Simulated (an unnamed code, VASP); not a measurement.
# Sr3Cr2O8: VASP beside the unnamed code

Aim: how closely do two programs agree when they are given the same cell, functional and k mesh?

Program: the unnamed code. Level of theory: plane waves, with VASP 6.6.1 beside it; single point at PBE, DFT+U. Results are calculated unless marked as measured.

In doubt: warnings of the run leave room for a lower electronic state, so energies may not be the lowest and differences between runs may mislead.

## Step 1: Starting point

The structure is trigonal, space group R-3m (No. 166). Conventional cell: a = 5.562 Å, b = 5.562 Å, c = 20.221 Å, α = 90.00°, β = 90.00°, γ = 120.00°. Nearest to Sr lie 6 O at 2.61 Å. Sr has 10 O at 2.43 to 2.84 Å nearest. Cr has 4 O at 1.66 to 1.75 Å nearest. O has 1 Cr at 1.66 Å and 1 Sr at 2.43 Å nearest. Nearest to O lie 1 Cr at 1.75 Å and 4 Sr at 2.57 to 2.84 Å. Farther neighbours and most contacts between anions are not listed.

## Step 2: unnamed code: single point, PBE, DFT+U

The unnamed code runs on its default PAW (the set named soft_2) files.

A single point gives forces, pressure and levels at one fixed geometry, so differences don't come from the geometry; what else differs is listed under the comparison.

The input, input.yaml:

```yaml
crystal:
  lattice:
    - [2.781, 1.6056110986, 6.74033]
    - [-2.781, 1.6056110986, 6.74033]
    - [0.0, -3.2112221972, 6.74033]
  atoms:
    - { symbol: Sr, position: [0.0, 0.0, 0.0] }
    - { symbol: Sr, position: [0.203, 0.203, 0.203] }
    - { symbol: Sr, position: [0.797, 0.797, 0.797] }
    - { symbol: Cr, position: [0.405, 0.405, 0.405], spin: 3.0 }
    - { symbol: Cr, position: [0.595, 0.595, 0.595], spin: -3.0 }
    - { symbol: O, position: [0.323, 0.323, 0.323] }
    - { symbol: O, position: [0.677, 0.677, 0.677] }
    - { symbol: O, position: [0.733, 0.225, 0.733] }
    - { symbol: O, position: [0.733, 0.733, 0.225] }
    - { symbol: O, position: [0.225, 0.733, 0.733] }
    - { symbol: O, position: [0.267, 0.775, 0.267] }
    - { symbol: O, position: [0.775, 0.267, 0.267] }
    - { symbol: O, position: [0.267, 0.267, 0.775] }
hamiltonian:
  xc: pbe
  pseudopotentials: { kind: paw }
  hubbard: { sites: [{ species: Cr, l: d, u_eff: 3.5 }] }
magnetization:
  spin_polarized: true
kpoints:
  mp_grid: { grid: [6, 6, 6] }
scf:
  occupations: { method: fermi_dirac, width: 0.1 }
  n_extra_bands: 12
output:
  forces: true
  stress: true
  eigenvalues: true
  write_density: true
  write_potential: true
  elf: true
  volumetric_format: npy
```

Started as:

```bash
$ dft run input.yaml --threads 4 --pin off --max-ram 9216MiB --backend cpu --events-out ev --progress --plain --runs-dir out
```

Numbers of over 12 decimals in the logs are rounded to 6 here.

What it wrote:

```text
Sr: projections on atomic orbitals take those of the free atom [Ar 3d10] 4s2 4p6 5s2, of charge +0.00 (hamiltonian.pseudopotentials.projection_atoms); the dataset's partial waves leave at most 2.8e-6 of an orbital's norm unspanned inside its sphere
Cr: projections on atomic orbitals take those of the free atom [Ne] 3s2 3p6 3d5 4s1, of charge +0.00 (hamiltonian.pseudopotentials.projection_atoms); the dataset's partial waves leave at most 7.0e-7 of an orbital's norm unspanned inside its sphere
O: projections on atomic orbitals take those of the free atom [He] 2s2 2p4, of charge +0.00 (hamiltonian.pseudopotentials.projection_atoms); the dataset's partial waves leave at most 1.9e-8 of an orbital's norm unspanned inside its sphere
scf.n_extra_bands = 12 over 53 filled bands (N_el = 106.0): the run solves 65 bands
Engine: dft, aarch64-unknown-linux-gnu
Pseudopotentials: kind: paw
Pseudopotential: Sr, paw, valence charge 10, recommended cutoff 420 eV (normal), Sr.paw
Pseudopotential: Cr, paw, valence charge 14, recommended cutoff 420 eV (normal), Cr.paw
Pseudopotential: O, paw, valence charge 6, recommended cutoff 420 eV (normal), O.paw
Functional definition: PBE
  parameter kappa = 0.804
  parameter beta = 0.066725
  exchange = pbe_x(kappa = kappa, mu = beta*pi^2/3)
  correlation = pbe_c(beta = beta)
Crystal: 13 atoms, lattice volume = 180.582 Å³
Basis set: ecut = 420 eV, 3533 PW (Γ), exchange–correlation on 100×100×100 points (8 copies of the dense FFT grid, shifted against one another)
Bands: 65, of which v1, the nominal top of the filled ones, is band 53 counted from 1 (52 counted from 0)
Symmetry: 6 space group operations
Space group: R3m (ITA 160), of the structure as read, at distance tolerance 5.7e-5 Å
Magnetic group: BNS 166.99 (UNI 1329), of the structure as read, at distance tolerance 5.7e-5 Å
k-points: 32 of 216 (time reversal used)
Non-local potential: Sr, projectors of the file, l = 0: 3, l = 1: 2, l = 2: 2
Non-local potential: Cr, projectors of the file, l = 0: 3, l = 1: 2, l = 2: 3, l = 3: 1
Non-local potential: O, projectors of the file, l = 0: 2, l = 1: 2, l = 2: 1
PAW form: soft (Blöchl's): semilocal exchange-correlation on the pseudo side does not see the compensation charge
PAW one-centre angular grid: Sr, 110 points (default); XC on 64 Gauss nodes
PAW one-centre angular grid: Cr, 590 points (default); XC on 64 Gauss nodes
PAW one-centre angular grid: O, 110 points (default); XC on 64 Gauss nodes
Initial density: superposition of atomic densities (chi_scale 0.1, normalization cell, long waves kept (reshape's long-wave potential 0.01 eV rms))
Starting moments: Σ|m| = 6 μB on 2 of 13 sites
Starting magnetic order: antiferromagnet; an inversion exchanges its spin sublattices: spin-degenerate at every k-point
Initial wavefunctions: pseudopotential atomic-orbital guess
Functional: x = pbe(κ = 0.804, μ = 0.219515), c = pbe(β = 0.066725)
SCF iter   1: F=—  HF=-21934.282149 eV  |F-HF|=—  |Δ(HF+E_count)|=         —  Δρ=7.35e-2 (↑7.35e-2 ↓7.35e-2)  dr2=2.50e1  dr2_m=5.27e0  M=0.000 μB ∫|m|=4.425 μB  β_m=0.30  ethr=3.10e-3  ⟨swp⟩=8.9  Hψ=20185  notcnv=0  defer=53
preconditioner: auto → Kerker (q_TF=auto, 2.496 Å⁻¹)  [metal: Δε(μ)=0.009 eV  Ē_g=13.155 eV  σ=0.100 eV  W_gap=0.02  n_scr=46 (ndim 8)  ℏωp=25.3 eV  f_vac=0.000  D(μ)=6.58/eV (n_scr^D=52)]
spin=Collinear: Kerker preconditioning applied to the charge; magnetization (m = ρ↑ − ρ↓) channel mixes plain (no charge-response kernel on spin).
SCF iter   2: F=—  HF=-21932.777271 eV  |F-HF|=—  |Δ(HF+E_count)|=    1.50e0  Δρ=4.06e-2 (↑4.06e-2 ↓4.06e-2)  dr2=6.09e0  dr2_m=1.90e0  M=0.000 μB ∫|m|=4.846 μB  β_m=0.30  ethr=3.10e-3  ⟨swp⟩=5.1  Hψ=9987  notcnv=0  defer=110
SCF iter   3: F=—  HF=-21932.471420 eV  |F-HF|=—  |Δ(HF+E_count)|=   3.06e-1  Δρ=2.85e-2 (↑2.85e-2 ↓2.84e-2)  dr2=2.66e0  dr2_m=1.02e0  M=-0.001 μB ∫|m|=4.686 μB  β_m=0.30  ethr=3.10e-3  ⟨swp⟩=4.2  Hψ=6044  notcnv=0  defer=174
SCF iter   4: F=—  HF=-21932.064015 eV  |F-HF|=—  |Δ(HF+E_count)|=   4.07e-1  Δρ=1.98e-2 (↑1.97e-2 ↓1.98e-2)  dr2=4.71e-1  dr2_m=5.69e-1  M=0.006 μB ∫|m|=4.524 μB  β_m=0.30  ethr=2.51e-3  ⟨swp⟩=4.5  Hψ=7826  notcnv=0  defer=176
SCF iter   5: F=—  HF=-21932.156266 eV  |F-HF|=—  |Δ(HF+E_count)|=   9.23e-2  Δρ=1.63e-2 (↑1.63e-2 ↓1.54e-2)  dr2=1.44e-1  dr2_m=3.80e-1  M=-0.032 μB ∫|m|=4.308 μB  β_m=0.30  ethr=4.45e-4  ⟨swp⟩=3.5  Hψ=7458  notcnv=0  defer=172
SCF iter   6: F=—  HF=-21932.263165 eV  |F-HF|=—  |Δ(HF+E_count)|=   1.07e-1  Δρ=1.46e-2 (↑1.04e-2 ↓1.46e-2)  dr2=1.17e-1  dr2_m=2.47e-1  M=0.145 μB ∫|m|=4.151 μB  β_m=0.30  ethr=1.36e-4  ⟨swp⟩=3.1  Hψ=7588  notcnv=0  defer=170
SCF iter   7: F=—  HF=-21932.326731 eV  |F-HF|=—  |Δ(HF+E_count)|=   6.36e-2  Δρ=1.10e-2 (↑1.10e-2 ↓9.30e-3)  dr2=3.46e-2  dr2_m=1.65e-1  M=-0.032 μB ∫|m|=3.998 μB  β_m=0.30  ethr=1.11e-4  ⟨swp⟩=2.6  Hψ=4592  notcnv=0  defer=150
SCF iter   8: F=—  HF=-21932.370211 eV  |F-HF|=—  |Δ(HF+E_count)|=   4.35e-2  Δρ=8.79e-3 (↑8.79e-3 ↓7.99e-3)  dr2=1.57e-2  dr2_m=1.14e-1  M=-0.022 μB ∫|m|=3.865 μB  β_m=0.30  ethr=3.26e-5  ⟨swp⟩=2.3  Hψ=6171  notcnv=0  defer=148
[...]
Mixer restart at iter 64: flushing history
SCF iter  65: F=—  HF=-21934.850926 eV  |F-HF|=—  |Δ(HF+E_count)|=         —  Δρ=2.47e-2 (↑2.47e-2 ↓2.44e-2)  dr2=5.28e-1  dr2_m=5.51e-1  M=0.000 μB ∫|m|=2.590 μB  β_m=0.84  ethr=4.18e-9  ⟨swp⟩=6.0  Hψ=71866  notcnv=0  defer=52
Mixer restart at iter 65: flushing history
SCF iter  66: F=—  HF=-21932.619450 eV  |F-HF|=—  |Δ(HF+E_count)|=    2.23e0  Δρ=4.80e-3 (↑4.80e-3 ↓4.76e-3)  dr2=2.85e-2  dr2_m=2.17e-2  M=0.000 μB ∫|m|=2.638 μB  β_m=0.91  ethr=4.18e-9  ⟨swp⟩=6.0  Hψ=70732  notcnv=0  defer=79
SCF iter  67: F=—  HF=-21934.912915 eV  |F-HF|=—  |Δ(HF+E_count)|=         —  Δρ=2.79e-2 (↑2.79e-2 ↓2.67e-2)  dr2=6.48e-1  dr2_m=6.98e-1  M=0.008 μB ∫|m|=2.643 μB  β_m=0.91  ethr=4.18e-9  ⟨swp⟩=5.3  Hψ=52650  notcnv=0  defer=86
Mixer restart at iter 67: flushing history
SCF iter  68: F=—  HF=-21933.310816 eV  |F-HF|=—  |Δ(HF+E_count)|=         —  Δρ=1.88e-2 (↑1.37e-2 ↓1.88e-2)  dr2=2.39e-1  dr2_m=2.42e-1  M=0.002 μB ∫|m|=2.690 μB  β_m=0.91  ethr=4.18e-9  ⟨swp⟩=6.2  Hψ=71236  notcnv=0  defer=133
Mixer restart at iter 68: flushing history
SCF iter  69: F=—  HF=-21932.613016 eV  |F-HF|=—  |Δ(HF+E_count)|=   6.98e-1  Δρ=3.94e-3 (↑3.94e-3 ↓3.57e-3)  dr2=1.66e-2  dr2_m=1.19e-2  M=0.000 μB ∫|m|=2.676 μB  β_m=0.86  ethr=4.18e-9  ⟨swp⟩=6.0  Hψ=68654  notcnv=0  defer=88
SCF iter  70: F=—  HF=-21932.586652 eV  |F-HF|=—  |Δ(HF+E_count)|=   2.64e-2  Δρ=1.51e-3 (↑1.51e-3 ↓1.05e-3)  dr2=2.58e-3  dr2_m=1.70e-3  M=0.000 μB ∫|m|=2.653 μB  β_m=0.93  ethr=4.18e-9  ⟨swp⟩=4.9  Hψ=45413  notcnv=0  defer=87
an SCF from antiferromagnetic starting moments (0.00, 0.00, 0.00, 5.00, -5.00, 0.00, 0.00, 0.00, 0.00, 0.00, 0.00, 0.00, 0.00 Bohr magnetons, atom by atom) was given up at its iteration 70, 1.70 meV above the state that the run had reached, since by an estimate from its pace it could not come under that state, or it stood over it at the last iteration that such an SCF is given: that state stands. To set out from that order, type those moments (crystal.atoms[].spin; where shells were raised to Hund's moment, beside crystal.symmetry.detect: false) under scf.lower_state_search: light
WARN: an SCF from ferromagnetic starting moments (0.00, 0.00, 0.00, -3.00, -3.00, 0.00, 0.00, 0.00, 0.00, 0.00, 0.00, 0.00, 0.00 Bohr magnetons, atom by atom) was not made, by what the run has read of turns of its moments that order reads lower: the deck asks for what bars it, or types moments that do (magnetization.spin_polarized, in the input reference, names some of the keys), or the run goes by scf.lower_state_search: light, the default, which as a rule tries one only behind a close that has lost an order of both signs, or on which an open d or half-filled 4f shell of a PAW file has lost a moment that was set nearer to Hund's than to what is left; [rest of the remark cut]
SCF converged after 2 iterations
Stability not told: the SCF's own minimisation came to no verdict on its close; the lowest value that the minimisation read is 3.0e-2 (residual 2.9e-3): no lower mode is shown, and none is ruled out
Magnetization: -0.0000 μB (53.0000 up, 53.0000 down)
Absolute magnetization: 2.6241 μB (∫|ρ↑−ρ↓|, with the PAW one-centre terms)
Spin contamination: 1.0213 ħ² per cell (⟨S²⟩ above its minimum at these occupations)
Per-site moments (μB) at R_I (Å): [(3.649981515331527e-8, 1.078358), (-0.000244456, 1.000939005), (0.000244421, 1.000939005), (0.797298, 0.683975), (-0.797320, 0.683975), (-0.020195, 0.683975), (0.020200, 0.683975), (0.022916, 0.721884), (0.019646, 0.721884), (0.00215795, 0.721884), (-0.00214715, 0.721884), (-0.022880, 0.721884), (-0.019676, 0.721884)]
Free energy (F): -21932.588350 eV
Harris-Foulkes:  -21932.588350 eV  (|F-HF|=4.66e-9)
Internal energy: -21932.558355 eV  (E = F + TS)
E sigma→0 (E₀):  -21932.573352 eV
Entropy (-TS):   -0.029995 eV (-2.307 meV/atom)
Fermi energy:    8.941629 eV
--- Per-component energies (eV) ---
  E_band       = -854.154905
  E_kinetic    = 2814.316758
  E_local      = -8707.151230  (includes V_loc(G=0)·N_el)
  E_nonlocal   = 1143.405854
  E_hartree    = 3184.189853
  E_xc         = -1391.095192
  E_vxc        = -1597.151215  (∫ρ·V_xc dr)
  E_hubbard    = 7.422641  (on-site DFT+U / exact-exchange correction)
  E_vhub       = -0.507264  (the Hubbard potential's part of the band-sum identity)
  E_paw        = -11731.645871  (= ΣΔE_a)
  E_vpaw       = -875.467438  (= ΣTr[D̂ρ^β])
  E_aug_tail   = 0.019904  (compensation charges beyond the density's cutoff)
  E_ewald      = -7252.021072
  E_smearing   = -0.029995  (= −TS)
  E_closure    = -0.000000  (closes the sum)
  Σ components = -21932.588350   (vs F -21932.588350, Δ=0.00e0)
--- Forces (eV/Å), atoms counted from 1 ---
  atom   1  Sr     0.01753289    -0.00004884     0.00001454
  atom   2  Sr     0.01072650    -0.00107993    -0.06975312
  atom   3  Sr     0.01063094     0.00105982     0.06972180
  atom   4  Cr     0.47610193    -0.19864251     2.14262341
  atom   5  Cr     0.47652694     0.19738740    -2.14263919
  atom   6  O     -0.24686167     0.09777521    -0.68779204
  atom   7  O     -0.24710604    -0.09712194     0.68782782
  atom   8  O     -1.01550136     0.62704538     0.52554887
  atom   9  O      0.03660573    -1.15001223     0.60174399
  atom  10  O      0.73001762     0.41937353     0.72372122
  atom  11  O      0.72987528    -0.41942514    -0.72381012
  atom  12  O     -1.01508193    -0.62689321    -0.52583049
  atom  13  O      0.03651743     1.15056055    -0.60138423
  max |Σ_I F_I| component: 2.19e-5 eV/Å
--- Stress (GPa, compression-positive) ---
       -0.406014       0.000648      -0.000193
        0.000632      -1.204650      -0.126224
       -0.000197      -0.126218       3.510548
  P = ⅓ Tr σ = 0.6333 GPa (6.333 kbar)
--- Band table (eV; the first three rows and the last of 224) ---
  k-point 0 ↑: bands = [... 49 lower, 6.5260, 6.8394, 7.1145, 8.4113, 9.3072, 10.1959, 11.1258, 11.1925, ... 8 higher]
  k-point 1 ↑: bands = [... 49 lower, 6.6277, 6.6769, 6.9670, 8.4256, 9.3591, 10.2390, 11.0477, 11.1408, ... 8 higher]
  k-point 2 ↑: bands = [... 49 lower, 6.5388, 6.6401, 6.7206, 8.4287, 9.4588, 10.3116, 10.7827, 11.1216, ... 8 higher]
  k-point 111 ↓: bands = [... 49 lower, 6.8481, 6.8940, 7.1045, 8.3980, 9.2910, 10.1874, 10.8935, 11.2002, ... 8 higher]
Occupation matrices written to <dir>
```

Wall time 61 min (4 threads of Arm Neoverse N1, shared host); peak memory 6.6 GiB; 4 h of CPU time.

In the SCF lines HF is the Harris–Foulkes energy and dr2 the Hartree energy of the density residual, in eV; the loop may stop once dr2 is under the threshold and the program's other checks hold. Hψ counts applications of the Hamiltonian.

The run ends at a pressure of 0.63 GPa, with forces up to 2.2 eV/Å.

[end of part 1 of 2]

[Lines on the potential files, build, host, timing and source positions are cut from VASP's logs without a mark.]

[Logs are printed without paths, hosts, clocks, repeated set-up lines and the standing remarks that a program may print on its own settings, such as how far it seeks lower states.]

[Hosts, paths, dates, database ids (printed as entryN), source tags and the programs' standing remarks are cut or masked in the printed files.]
